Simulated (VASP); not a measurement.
# YIr2 (Fd-3m) in VASP: single point with PBEsol

Aim: the single point of YIr2 with PBEsol.

Program: VASP 6.6.1. These are calculated values, not measurements. Logs are shortened: lines on timing, memory, paths and dates and some standing lists are left out, and cuts for length are marked.

## (1) The cell of the first run

It takes space group Fd-3m (No. 227, cubic). Conventional cell: a = 7.556 Å, b = 7.556 Å, c = 7.556 Å, α = 90.00°, β = 90.00°, γ = 90.00°. Within 4.1 Å of Y (site symmetry -43m) lie 12 Ir at 3.13 Å and 4 Y at 3.27 Å. Within 3.5 Å of Ir (site symmetry -3m) lie 6 Ir at 2.67 Å and 6 Y at 3.13 Å.

## (2) Single point, PBEsol

Contents of INCAR:

```
PREC = Accurate ; ENCUT = 520
EDIFF = 1E-7 ; ISMEAR = -1
SIGMA = 0.1 ; LREAL = False
LASPH = True ; NELM = 60
ALGO = Normal ; ISIF = 2
LWAVE = False ; LCHARG = False
GGA = PS ; NBANDS = 38
```

Contents of KPOINTS:

```
Automatic mesh
0
Gamma
  8 8 8
```

Contents of POSCAR:

```
YIr2
1.0
    0.0000000000      3.7780346800      3.7780346800
    3.7780346800      0.0000000000      3.7780346800
    3.7780346800      3.7780346800      0.0000000000
Y Ir
2 4
Direct
    0.0000000000      0.0000000000      0.0000000000
    0.2500000000      0.2500000000      0.2500000000
    0.6250000000      0.6250000000      0.6250000000
    0.1250000000      0.6250000000      0.6250000000
    0.6250000000      0.6250000000      0.1250000000
    0.6250000000      0.1250000000      0.6250000000
```

Potentials or basis: VASP PAW PBE potentials, release 64 (Y_sv, Ir).

Command:

```console
cat potpaw_PBE.64/Y_sv/POTCAR potpaw_PBE.64/Ir/POTCAR > POTCAR
mpirun -np 1 vasp_std > vasp.out
```

OUTCAR:

```text
PREC = Accurate
   ENCUT = 520
   EDIFF = 1E-7
   ISMEAR = -1
   LREAL = False
   LASPH = True
   NELM = 60
   ISIF = 2
   GGA = PS

 ion  position               nearest neighbor table
   1  0.000  0.000  0.000-   4 3.13   6 3.13   5 3.13   3 3.13   4 3.13   5 3.13   3 3.13   4 3.13
                             6 3.13   5 3.13   6 3.13   3 3.13   2 3.27   2 3.27   2 3.27   2 3.27
   2  0.250  0.250  0.250-   4 3.13   6 3.13   5 3.13   3 3.13   4 3.13   6 3.13   3 3.13   4 3.13
                             5 3.13   3 3.13   5 3.13   6 3.13   1 3.27   1 3.27   1 3.27   1 3.27
   3  0.625  0.625  0.625-   4 2.67   5 2.67   6 2.67   5 2.67   6 2.67   4 2.67   1 3.13   2 3.13
                             1 3.13   2 3.13   1 3.13   2 3.13
   4  0.125  0.625  0.625-   3 2.67   5 2.67   6 2.67   3 2.67   5 2.67   6 2.67   1 3.13   2 3.13
                             2 3.13   1 3.13   2 3.13   1 3.13
   5  0.625  0.625  0.125-   3 2.67   3 2.67   4 2.67   6 2.67   6 2.67   4 2.67   1 3.13   2 3.13
                             1 3.13   2 3.13   1 3.13   2 3.13
   6  0.625  0.125  0.625-   3 2.67   5 2.67   3 2.67   4 2.67   5 2.67   4 2.67   1 3.13   2 3.13
                             1 3.13   2 3.13   1 3.13   2 3.13

  LATTYP: Found a face centered cubic cell.
 ALAT       =     7.5560693600

  Lattice vectors:

 A1 = (   0.0000000000,   3.7780346800,   3.7780346800)
 A2 = (   3.7780346800,   0.0000000000,   3.7780346800)
 A3 = (   3.7780346800,   3.7780346800,   0.0000000000)

Analysis of symmetry for initial positions (statically):
=====================================================================
 Subroutine PRICEL returns:
 Original cell was already a primitive cell.

 Routine SETGRP: Setting up the symmetry group for a
 face centered cubic supercell.

 Subroutine GETGRP returns: Found 48 space group operations
 (whereof 24 operations were pure point group operations)
 out of a pool of 48 trial point group operations.

The static configuration has the point symmetry T_d .
 The point group associated with its full space group is O_h .

Analysis of symmetry for dynamics (positions and initial velocities):
=====================================================================
 Subroutine PRICEL returns:
 Original cell was already a primitive cell.

 Routine SETGRP: Setting up the symmetry group for a
 face centered cubic supercell.

 Subroutine GETGRP returns: Found 48 space group operations
 (whereof 24 operations were pure point group operations)
 out of a pool of 48 trial point group operations.

The dynamic configuration has the point symmetry T_d .
 The point group associated with its full space group is O_h .

 Subroutine INISYM returns: Found 48 space group operations
 (whereof 24 operations are pure point group operations),
 and found     1 'primitive' translations

----------------------------------------------------------------------------------------

                                     Primitive cell

  volume of cell :     107.8519

  direct lattice vectors                    reciprocal lattice vectors
     0.000000000  3.778034680  3.778034680    -0.132343941  0.132343941  0.132343941
     3.778034680  0.000000000  3.778034680     0.132343941 -0.132343941  0.132343941
     3.778034680  3.778034680  0.000000000     0.132343941  0.132343941 -0.132343941

  length of vectors
     5.342947884  5.342947884  5.342947884     0.229226430  0.229226430  0.229226430

  position of ions in fractional coordinates (direct lattice)
     0.000000000  0.000000000  0.000000000
     0.250000000  0.250000000  0.250000000
     0.625000000  0.625000000  0.625000000
     0.125000000  0.625000000  0.625000000
     0.625000000  0.625000000  0.125000000
     0.625000000  0.125000000  0.625000000

  ion indices of the primitive-cell ions
   primitive index   ion index
                 1           1
                 2           2
                 3           3
                 4           4
                 5           5
                 6           6

----------------------------------------------------------------------------------------

 KPOINTS: Automatic mesh

Automatic generation of k-mesh.
 Grid dimensions read from file:
 generate k-points for:    8    8    8

 Generating k-lattice:

  Cartesian coordinates                     Fractional coordinates (reciprocal lattice)
    -0.016542993  0.016542993  0.016542993     0.125000000  0.000000000  0.000000000
     0.016542993 -0.016542993  0.016542993     0.000000000  0.125000000  0.000000000
     0.016542993  0.016542993 -0.016542993     0.000000000  0.000000000  0.125000000

  Length of vectors
     0.028653304  0.028653304  0.028653304

  Shift w.r.t. Gamma in fractional coordinates (k-lattice)
     0.000000000  0.000000000  0.000000000

 Subroutine IBZKPT returns following result:
 ===========================================

 Found     29 irreducible k-points:

 Following reciprocal coordinates:
            Coordinates               Weight
  0.000000  0.000000  0.000000      1.000000
  0.125000  0.000000  0.000000      8.000000
  0.250000  0.000000  0.000000      8.000000
  0.375000  0.000000  0.000000      8.000000
  0.500000  0.000000  0.000000      4.000000
  0.125000  0.125000  0.000000      6.000000
[... 16 lines left out ...]
  0.500000  0.250000  0.125000     48.000000
 -0.375000  0.250000  0.125000     24.000000
 [... further k-points ...]
   k-points           NKPTS =     29   k-points in BZ     NKDIM =     29   number of bands    NBANDS=     38
   number of dos      NEDOS =    301   number of ions     NIONS =      6
   total plane-waves  NPLWV =  64000
   dimension x,y,z NGX =    40 NGY =   40 NGZ =   40
   dimension x,y,z NGXF=    80 NGYF=   80 NGZF=   80
   ions per type =               2   4
   NGX,Y,Z   is equivalent  to a cutoff of  12.45, 12.45, 12.45 a.u.
   NGXF,Y,Z  is equivalent  to a cutoff of  24.89, 24.89, 24.89 a.u.
 SYSTEM =  unknown system
   PREC   = accura    normal or accurate (medium, high low for compatibility)
   ISTART =      0    job   : 0-new  1-cont  2-samecut
   ICHARG =      2    charge: 1-file 2-atom 10-const
   ISPIN  =      1    spin polarized calculation?
   LNONCOLLINEAR =      F non collinear calculations
   LSORBIT =      F    spin-orbit coupling
   LASPH  =      T    aspherical Exc in radial PAW
   ENCUT  =  520.0 eV  38.22 Ry    6.18 a.u.   9.93  9.93  9.93*2*pi/ulx,y,z
   NELM   =     60;   NELMIN=  2; NELMDL= -5     # of ELM steps
   EDIFF  = 0.1E-06   stopping-criterion for ELM
   LREAL  =      F    real-space projection
   EDIFFG = 0.1E-05   stopping-criterion for IOM
   NSW    =      0    number of steps for IOM
   IBRION =     -1    ionic relax: 0-MD 1-quasi-New 2-CG
   NFREE  =      0    steps in history (QN), initial steepest desc. (CG)
   ISIF   =      2    stress and relaxation
   ISYM   =      2    0-nonsym 1-usesym 2-fastsym
   POTIM  = 0.5000    time-step for ionic-motion
   TEBEG  =    0.0;   TEEND  =   0.0 temperature during run
   PSTRESS=    0.0 pullay stress
   NELECT =      58.0000    total number of electrons
   NUPDOWN=      -1.0000    fix difference up-down
   EMIN   =  10.00;   EMAX   =-10.00  energy-range for DOS
   EFERMI =   0.00;   METHOD = LEGACY
   ISMEAR =    -1;   SIGMA  =   0.10  broadening in eV -4-tet -1-fermi 0-gaus
   EFERMI_NEDOS =   21; number of points for ismear=-14 and -15
   IALGO  =     38    algorithm
   IMIX   =      4    mixing-type and parameters
     AMIX     =   0.40;   BMIX     =  1.00
     AMIX_MAG =   1.60;   BMIX_MAG =  1.00
  volume/ion in A,a.u.               =      17.98       121.30
  Fermi-wavevector in a.u.,A,eV,Ry     =   1.331297  2.515786 24.114302  1.772351
  Thomas-Fermi vector in A             =   2.460319
   LORBIT       =      0    0 simple, 1 ext, 2 COOP (PROOUT), +10 PAW based schemes
   GGA     = PS    functional components
   LHFCALC =     F    Hartree Fock is set to
   AEXX    =    0.0000 exact exchange contribution
   IVDW    =     0    specifies the selected vdW correction
   LEPSILON=     F    determine dielectric tensor
   LRPA    =     F    only Hartree local field effects (RPA)
 non-spin polarized calculation
  energy-cutoff  :      520.00
  volume of cell :      107.85
 maximum number of plane-waves:      2936
   NGX = 19   NGY = 19   NGZ = 19

 number of electron      58.0000004 magnetization

 Free energy of the ion-electron system (eV)
  ---------------------------------------------------
  ext. energy  EPLUGINS =         0.00000000
  ---------------------------------------------------
  free energy    TOTEN  =       -57.75030311 eV

  energy without entropy =      -57.61858753  energy(sigma->0) =      -57.68444532

 E-fermi :   6.9602     XC(G=0): -12.4607

 val. band max:        6.9598326896   @ k =   0.2500   0.1250   0.0000
 cond. band min:       6.9636938640   @ k =   0.1250   0.1250   0.0000
 fundamental gap:      0.0038611744
 Fermi energy:         6.9601647402

 k-point     1 :       0.0000    0.0000    0.0000
  band No.  band energies     occupation
      1     -35.2067      2.00000
      2     -35.0710      2.00000
      3     -15.4291      2.00000
      4     -15.4291      2.00000
      5     -15.4291      2.00000
      6     -15.0545      2.00000
[... 30 lines left out ...]
     37       9.7180      0.00000
     38       9.7180      0.00000

 k-point     2 :       0.1250    0.0000    0.0000
  band No.  band energies     occupation
      1     -35.2027      2.00000
      2     -35.0749      2.00000
      3     -15.4338      2.00000
      4     -15.4338      2.00000
      5     -15.4253      2.00000
      6     -15.0620      2.00000
[... 30 lines left out ...]
     37       9.6452      0.00000
     38      10.1436      0.00000
[... 859 lines left out ...]
     37       9.8468      0.00000
     38      11.1639      0.00000

 k-point    24 :      -0.3750    0.2500    0.1250
  band No.  band energies     occupation
      1     -35.1620      2.00000
      2     -35.1150      2.00000
      3     -15.5154      2.00000
      4     -15.4764      2.00000
      5     -15.3475      2.00000
      6     -15.1411      2.00000
[... 30 lines left out ...]
     37      10.1980      0.00000
     38      10.5467      0.00000

 [... further k-points ...]

------------------------ aborting loop because EDIFF is reached ----------------------------------------

  FORCE on cell =-STRESS in cart. coord.  units (eV):
  Direction    XX          YY          ZZ          XY          YZ          ZX
  --------------------------------------------------------------------------------------
  -------------------------------------------------------------------------------------
  Total       -3.3136866     -3.3136866     -3.3136866      0.0000000      0.0000000      0.0000000
  in kB      -49.2259601    -49.2259601    -49.2259601      0.0000000      0.0000000      0.0000000
  external PRESSURE =     -49.2259601 kB  Pullay stress =       0.0000000 kB

 VOLUME and BASIS-vectors are now :
 -----------------------------------------------------------------------------
  energy-cutoff  :      520.00
  volume of cell :      107.85
      direct lattice vectors                 reciprocal lattice vectors
     0.000000000  3.778034680  3.778034680    -0.132343941  0.132343941  0.132343941
     3.778034680  0.000000000  3.778034680     0.132343941 -0.132343941  0.132343941
     3.778034680  3.778034680  0.000000000     0.132343941  0.132343941 -0.132343941

 POSITION                                       TOTAL-FORCE (eV/Angst)
 -----------------------------------------------------------------------------------
      0.00000      0.00000      0.00000         0.000000      0.000000      0.000000
      1.88902      1.88902      1.88902        -0.000000     -0.000000     -0.000000
      4.72254      4.72254      4.72254        -0.000000      0.000000     -0.000000
      4.72254      2.83353      2.83353        -0.000000      0.000000     -0.000000
      2.83353      2.83353      4.72254        -0.000000      0.000000     -0.000000
      2.83353      4.72254      2.83353        -0.000000      0.000000     -0.000000
 -----------------------------------------------------------------------------------
    total drift:                                0.000000      0.000000      0.000000

  FREE ENERGIE OF THE ION-ELECTRON SYSTEM (eV)
  ---------------------------------------------------
  free  energy   TOTEN  =       -57.7503031138 eV

  energy  without entropy=      -57.6185875338  energy(sigma->0) =      -57.68444532
```

It took 3.7 min on 1 thread of AMD EPYC 7R43 (Zen 3), shared host; peak memory 0.27 GiB.

Results:

```
Free energy            : -57.7503 eV
Pressure               : -4.9 GPa
Band gap on the k mesh : zero (band 29 reaches 6.99 eV, above the bottom of band 30 at 6.43 eV)
```

Levels at points of the mesh, in eV from the Fermi level:
| k point | band 27 | band 28 | band 29 | band 30 | band 31 | band 32 |
| --- | --- | --- | --- | --- | --- | --- |
| (0.00, 0.00, 0.00) | -0.63 | -0.63 | 0.00 | 0.00 | 0.00 | 1.04 |
| (0.50, 0.00, 0.00) | -0.77 | -0.29 | -0.29 | 1.08 | 1.09 | 1.09 |
| (0.50, 0.50, 0.00) | -0.64 | -0.64 | -0.53 | -0.53 | 0.59 | 0.59 |

Caveat: the PAW data sets were made with another functional, which shifts forces and pressure a little; spin-orbit coupling is left out, which moves the levels of the heavy elements.
